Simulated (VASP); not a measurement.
# Zr2Fe (I4/mcm) in VASP: single point with r2SCAN

Aim: the single point of Zr2Fe with r2SCAN.

All numbers are computed with VASP 6.6.1; they aren't measurements. Logs are shortened: lines on timing, memory, paths and dates and some standing lists are left out, and cuts for length are marked.

**1. The cell of the first run**

Symmetry: I4/mcm, No. 140, tetragonal system. Conventional cell: a = 6.385 Å, b = 6.385 Å, c = 5.596 Å, α = 90.00°, β = 90.00°, γ = 90.00°. Zr (site symmetry m2m) has 4 Fe at 2.75 Å and 11 Zr at 3.12 to 3.56 Å within 3.6 Å. Within 3.6 Å of Fe (site symmetry 422) lie 8 Zr at 2.75 Å and 2 Fe at 2.80 Å.

**2. Single point, r2SCAN**

POSCAR

```
Zr2Fe
1.0
   -3.1925000000      3.1925000000      2.7980000000
    3.1925000000     -3.1925000000      2.7980000000
    3.1925000000      3.1925000000     -2.7980000000
Zr Fe
4 2
Direct
    0.6728000000      0.1728000000      0.8456000000
    0.1728000000      0.3272000000      0.5000000000
    0.3272000000      0.8272000000      0.1544000000
    0.8272000000      0.6728000000      0.5000000000
    0.2500000000      0.2500000000      0.0000000000
    0.7500000000      0.7500000000      0.0000000000
```

INCAR.step1

```
PREC = Accurate
ENCUT = 520
ISMEAR = -1
SIGMA = 0.05
LREAL = False
LASPH = True
NELM = 60
NBANDS = 41
GGA = PE
ALGO = Normal
EDIFF = 1E-4
LWAVE = True
LCHARG = False
```

INCAR.step2

```
PREC = Accurate
ENCUT = 520
EDIFF = 1E-7
ISMEAR = -1
SIGMA = 0.05
LREAL = False
LASPH = True
NELM = 60
ALGO = Normal
ISIF = 2
LWAVE = False
LCHARG = True
METAGGA = R2SCAN
LMIXTAU = True
LELF = True
LVHAR = True
NBANDS = 41
ISTART = 1
```

KPOINTS

```
Automatic mesh
0
Gamma
  7 7 7
```

Potentials or basis: VASP PAW PBE potentials, release 64 (Zr_sv, Fe).

Command:

```bash
cat potpaw_PBE.64/Zr_sv/POTCAR potpaw_PBE.64/Fe/POTCAR > POTCAR
cp INCAR.step1 INCAR
mpirun -np 1 vasp_std > vasp.out
cp INCAR.step2 INCAR
mpirun -np 1 vasp_std > vasp.out
```

OUTCAR:

```text
PREC = Accurate
   ENCUT = 520
   EDIFF = 1E-7
   ISMEAR = -1
   LREAL = False
   LASPH = True
   NELM = 60
   ISIF = 2
   METAGGA = R2SCAN
   ISTART = 1

 ion  position               nearest neighbor table
   1  0.673  0.173  0.846-   5 2.75   6 2.75   5 2.75   6 2.75   3 3.12   3 3.13   3 3.13   4 3.34
                             2 3.34   2 3.34   4 3.34   4 3.56   2 3.56   2 3.56   4 3.56
   2  0.173  0.327  0.500-   6 2.75   5 2.75   5 2.75   6 2.75   4 3.12   4 3.13   4 3.13   1 3.34
                             3 3.34   3 3.34   1 3.34   1 3.56   3 3.56   1 3.56   3 3.56
   3  0.327  0.827  0.154-   5 2.75   6 2.75   5 2.75   6 2.75   1 3.12   1 3.13   1 3.13   4 3.34
                             2 3.34   4 3.34   2 3.34   4 3.56   2 3.56   4 3.56   2 3.56
   4  0.827  0.673  0.500-   5 2.75   6 2.75   6 2.75   5 2.75   2 3.12   2 3.13   2 3.13   3 3.34
                             1 3.34   1 3.34   3 3.34   3 3.56   1 3.56   1 3.56   3 3.56
   5  0.250  0.250  0.000-   3 2.75   1 2.75   2 2.75   2 2.75   4 2.75   4 2.75   3 2.75   1 2.75
                             6 2.80   6 2.80
   6  0.750  0.750  0.000-   3 2.75   1 2.75   4 2.75   4 2.75   2 2.75   2 2.75   1 2.75   3 2.75
                             5 2.80   5 2.80

  LATTYP: Found a body centered tetragonal cell.
 ALAT       =     6.3850000000
 C/A-ratio  =     0.8764291308

  Lattice vectors:

 A1 = (  -3.1925000000,   3.1925000000,   2.7980000000)
 A2 = (   3.1925000000,  -3.1925000000,   2.7980000000)
 A3 = (   3.1925000000,   3.1925000000,  -2.7980000000)

Analysis of symmetry for initial positions (statically):
=====================================================================
 Subroutine PRICEL returns:
 Original cell was already a primitive cell.

 Routine SETGRP: Setting up the symmetry group for a
 body centered tetragonal supercell.

 Subroutine GETGRP returns: Found 16 space group operations
 (whereof  8 operations were pure point group operations)
 out of a pool of 16 trial point group operations.

The static configuration has the point symmetry C_4h.
 The point group associated with its full space group is D_4h.

Analysis of symmetry for dynamics (positions and initial velocities):
=====================================================================
 Subroutine PRICEL returns:
 Original cell was already a primitive cell.

 Routine SETGRP: Setting up the symmetry group for a
 body centered tetragonal supercell.

 Subroutine GETGRP returns: Found 16 space group operations
 (whereof  8 operations were pure point group operations)
 out of a pool of 16 trial point group operations.

The dynamic configuration has the point symmetry C_4h.
 The point group associated with its full space group is D_4h.

 Subroutine INISYM returns: Found 16 space group operations
 (whereof  8 operations are pure point group operations),
 and found     1 'primitive' translations

----------------------------------------------------------------------------------------

                                     Primitive cell

  volume of cell :     114.0695

  direct lattice vectors                    reciprocal lattice vectors
    -3.192500000  3.192500000  2.798000000     0.000000000  0.156617071  0.178699071
     3.192500000 -3.192500000  2.798000000     0.156617071  0.000000000  0.178699071
     3.192500000  3.192500000 -2.798000000     0.156617071  0.156617071  0.000000000

  length of vectors
     5.311583239  5.311583239  5.311583239     0.237617897  0.237617897  0.221489986

  position of ions in fractional coordinates (direct lattice)
     0.672800000  0.172800000  0.845600000
     0.172800000  0.327200000  0.500000000
     0.327200000  0.827200000  0.154400000
     0.827200000  0.672800000  0.500000000
     0.250000000  0.250000000  0.000000000
     0.750000000  0.750000000  0.000000000

  ion indices of the primitive-cell ions
   primitive index   ion index
                 1           1
                 2           2
                 3           3
                 4           4
                 5           5
                 6           6

----------------------------------------------------------------------------------------

 KPOINTS: Automatic mesh

Automatic generation of k-mesh.
 Grid dimensions read from file:
 generate k-points for:    7    7    7

 Generating k-lattice:

  Cartesian coordinates                     Fractional coordinates (reciprocal lattice)
     0.000000000  0.022373867  0.025528439     0.142857143 -0.000000000  0.000000000
     0.022373867  0.000000000  0.025528439    -0.000000000  0.142857143  0.000000000
     0.022373867  0.022373867  0.000000000     0.000000000  0.000000000  0.142857143

  Length of vectors
     0.033945414  0.033945414  0.031641427

  Shift w.r.t. Gamma in fractional coordinates (k-lattice)
     0.000000000  0.000000000  0.000000000

 Subroutine IBZKPT returns following result:
 ===========================================

 Found     40 irreducible k-points:

 Following reciprocal coordinates:
            Coordinates               Weight
  0.000000  0.000000  0.000000      1.000000
  0.142857  0.000000 -0.000000      8.000000
  0.285714  0.000000  0.000000      8.000000
  0.428571  0.000000 -0.000000      8.000000
  0.142857  0.142857 -0.000000      8.000000
  0.285714  0.142857 -0.000000     16.000000
[... 16 lines left out ...]
 -0.142857  0.285714  0.142857      8.000000
 -0.428571  0.428571  0.142857      8.000000
 [... further k-points ...]
   k-points           NKPTS =     40   k-points in BZ     NKDIM =     40   number of bands    NBANDS=     41
   number of dos      NEDOS =    301   number of ions     NIONS =      6
   total plane-waves  NPLWV =  64000
   dimension x,y,z NGX =    40 NGY =   40 NGZ =   40
   dimension x,y,z NGXF=    80 NGYF=   80 NGZF=   80
   ions per type =               4   2
   NGX,Y,Z   is equivalent  to a cutoff of  12.52, 12.52, 12.52 a.u.
   NGXF,Y,Z  is equivalent  to a cutoff of  25.04, 25.04, 25.04 a.u.
 SYSTEM =  unknown system
   PREC   = accura    normal or accurate (medium, high low for compatibility)
   ISTART =      1    job   : 0-new  1-cont  2-samecut
   ICHARG =      0    charge: 1-file 2-atom 10-const
   ISPIN  =      1    spin polarized calculation?
   LNONCOLLINEAR =      F non collinear calculations
   LSORBIT =      F    spin-orbit coupling
   LASPH  =      T    aspherical Exc in radial PAW
   ENCUT  =  520.0 eV  38.22 Ry    6.18 a.u.   9.88  9.88  9.88*2*pi/ulx,y,z
   NELM   =     60;   NELMIN=  2; NELMDL=  0     # of ELM steps
   EDIFF  = 0.1E-06   stopping-criterion for ELM
   LREAL  =      F    real-space projection
   EDIFFG = 0.1E-05   stopping-criterion for IOM
   NSW    =      0    number of steps for IOM
   IBRION =     -1    ionic relax: 0-MD 1-quasi-New 2-CG
   NFREE  =      0    steps in history (QN), initial steepest desc. (CG)
   ISIF   =      2    stress and relaxation
   ISYM   =      2    0-nonsym 1-usesym 2-fastsym
   POTIM  = 0.5000    time-step for ionic-motion
   TEBEG  =    0.0;   TEEND  =   0.0 temperature during run
   PSTRESS=    0.0 pullay stress
   NELECT =      64.0000    total number of electrons
   NUPDOWN=      -1.0000    fix difference up-down
   EMIN   =  10.00;   EMAX   =-10.00  energy-range for DOS
   EFERMI =   0.00;   METHOD = LEGACY
   ISMEAR =    -1;   SIGMA  =   0.05  broadening in eV -4-tet -1-fermi 0-gaus
   EFERMI_NEDOS =   21; number of points for ismear=-14 and -15
   IALGO  =     38    algorithm
   IMIX   =      4    mixing-type and parameters
     AMIX     =   0.40;   BMIX     =  1.00
     AMIX_MAG =   1.60;   BMIX_MAG =  1.00
  volume/ion in A,a.u.               =      19.01       128.30
  Fermi-wavevector in a.u.,A,eV,Ry     =   1.350242  2.551588 24.805513  1.823154
  Thomas-Fermi vector in A             =   2.477763
   LORBIT       =      0    0 simple, 1 ext, 2 COOP (PROOUT), +10 PAW based schemes
   METAGGA = R2SCAN    functional components
   LHFCALC =     F    Hartree Fock is set to
   AEXX    =    0.0000 exact exchange contribution
   IVDW    =     0    specifies the selected vdW correction
   LEPSILON=     F    determine dielectric tensor
   LRPA    =     F    only Hartree local field effects (RPA)
 non-spin polarized calculation
  energy-cutoff  :      520.00
  volume of cell :      114.07
 maximum number of plane-waves:      3090
   NGX = 19   NGY = 19   NGZ = 19

 number of electron      64.0000006 magnetization

 Free energy of the ion-electron system (eV)
  ---------------------------------------------------
  ext. energy  EPLUGINS =         0.00000000
  ---------------------------------------------------
  free energy    TOTEN  =      -119.36221548 eV

  energy without entropy =     -119.30455046  energy(sigma->0) =     -119.33338297

 E-fermi :   8.2429     XC(G=0): -12.4984

 val. band max:        8.2367994942   @ k =  -0.4286  -0.4286   0.4286
 cond. band min:       8.2502080206   @ k =  -0.1429   0.2857   0.1429
 fundamental gap:      0.0134085264
 Fermi energy:         8.2429193122

 k-point     1 :       0.0000    0.0000    0.0000
  band No.  band energies     occupation
      1     -41.9690      2.00000
      2     -41.8791      2.00000
      3     -41.8224      2.00000
      4     -41.8224      2.00000
      5     -19.6354      2.00000
      6     -19.4824      2.00000
[... 33 lines left out ...]
     40      10.2422      0.00000
     41      10.3280      0.00000

 k-point     2 :       0.1429    0.0000   -0.0000
  band No.  band energies     occupation
      1     -41.9612      2.00000
      2     -41.8781      2.00000
      3     -41.8278      2.00000
      4     -41.8257      2.00000
      5     -19.6433      2.00000
      6     -19.5068      2.00000
[... 33 lines left out ...]
     40      10.3742      0.00000
     41      10.4461      0.00000

 k-point     3 :       0.2857    0.0000    0.0000
  band No.  band energies     occupation
      1     -41.9399      2.00000
      2     -41.8761      2.00000
      3     -41.8422      2.00000
      4     -41.8345      2.00000
      5     -19.6537      2.00000
      6     -19.5701      2.00000
[... 33 lines left out ...]
     40      10.6244      0.00000
     41      10.8581      0.00000

 k-point     4 :       0.4286    0.0000   -0.0000
  band No.  band energies     occupation
      1     -41.9110      2.00000
      2     -41.8843      2.00000
      3     -41.8520      2.00000
      4     -41.8453      2.00000
      5     -19.6486      2.00000
      6     -19.6208      2.00000
[... 825 lines left out ...]
     40      10.6764      0.00000
     41      11.1231      0.00000

 k-point    23 :      -0.1429    0.2857    0.1429
  band No.  band energies     occupation
      1     -41.9386      2.00000
      2     -41.8835      2.00000
      3     -41.8430      2.00000
      4     -41.8272      2.00000
      5     -19.5942      2.00000
      6     -19.5710      2.00000
[... 33 lines left out ...]
     40      10.8078      0.00000
     41      11.2134      0.00000

 k-point    24 :      -0.4286    0.4286    0.1429
  band No.  band energies     occupation
      1     -41.9237      2.00000
      2     -41.8887      2.00000
      3     -41.8554      2.00000
      4     -41.8241      2.00000
      5     -19.5913      2.00000
      6     -19.5702      2.00000
[... 33 lines left out ...]
     40      10.7171      0.00000
     41      11.0624      0.00000

 [... further k-points ...]
[... 5 lines left out ...]
  --------------------------------------------------------------------------------------
  -------------------------------------------------------------------------------------
  Total       -4.2137079     -4.2137079     -0.5612035      0.0000000      0.0000000      0.0000000
  in kB      -59.1841609    -59.1841609     -7.8824535      0.0000000      0.0000000      0.0000000
  external PRESSURE =     -42.0835917 kB  Pullay stress =       0.0000000 kB

 VOLUME and BASIS-vectors are now :
 -----------------------------------------------------------------------------
  energy-cutoff  :      520.00
  volume of cell :      114.07
      direct lattice vectors                 reciprocal lattice vectors
    -3.192500000  3.192500000  2.798000000     0.000000000  0.156617071  0.178699071
     3.192500000 -3.192500000  2.798000000     0.156617071  0.000000000  0.178699071
     3.192500000  3.192500000 -2.798000000     0.156617071  0.156617071  0.000000000

 POSITION                                       TOTAL-FORCE (eV/Angst)
 -----------------------------------------------------------------------------------
      1.10333      4.29583      0.00000         0.418083      0.418083      0.000000
      2.08917      1.10333      0.00000        -0.418083      0.418083     -0.000000
      2.08917     -1.10333      2.79800        -0.418083     -0.418083     -0.000000
      1.10333      2.08917      2.79800         0.418083     -0.418083      0.000000
      0.00000      0.00000      1.39900        -0.000000     -0.000000      0.000000
      0.00000      0.00000      4.19700        -0.000000     -0.000000      0.000000
 -----------------------------------------------------------------------------------
    total drift:                               -0.000000     -0.000000      0.000000

  FREE ENERGIE OF THE ION-ELECTRON SYSTEM (eV)
  ---------------------------------------------------
  free  energy   TOTEN  =      -119.3622154764 eV

  energy  without entropy=     -119.3045504600  energy(sigma->0) =     -119.33338297
```

Wall time 6.8 min (1 thread of Intel Xeon Platinum 8559C (Emerald Rapids), shared host); peak memory 0.35 GiB.

What came out:

```yaml
Free_energy: -119.3622 eV
Pressure: -4.2 GPa
Largest_force: 0.591 eV/Å
Band_gap_on_the_k_mesh: zero (bands 32 and 33 overlap by 0.86 eV)
```

Forces in eV/Å, atoms in the order of the input:
```
Zr   0.418  0.418  0.000
Zr  -0.418  0.418  0.000
Zr  -0.418 -0.418  0.000
Zr   0.418 -0.418  0.000
Fe   0.000  0.000  0.000
Fe   0.000  0.000  0.000
```

Caveat: the stress differs along the axes, from -6 to -1 GPa; the PAW data sets were made with another functional, which shifts forces and pressure a little; the run has no spin polarisation. Spin polarisation is off, so any magnetic state and its effect on volume and gap are missing.
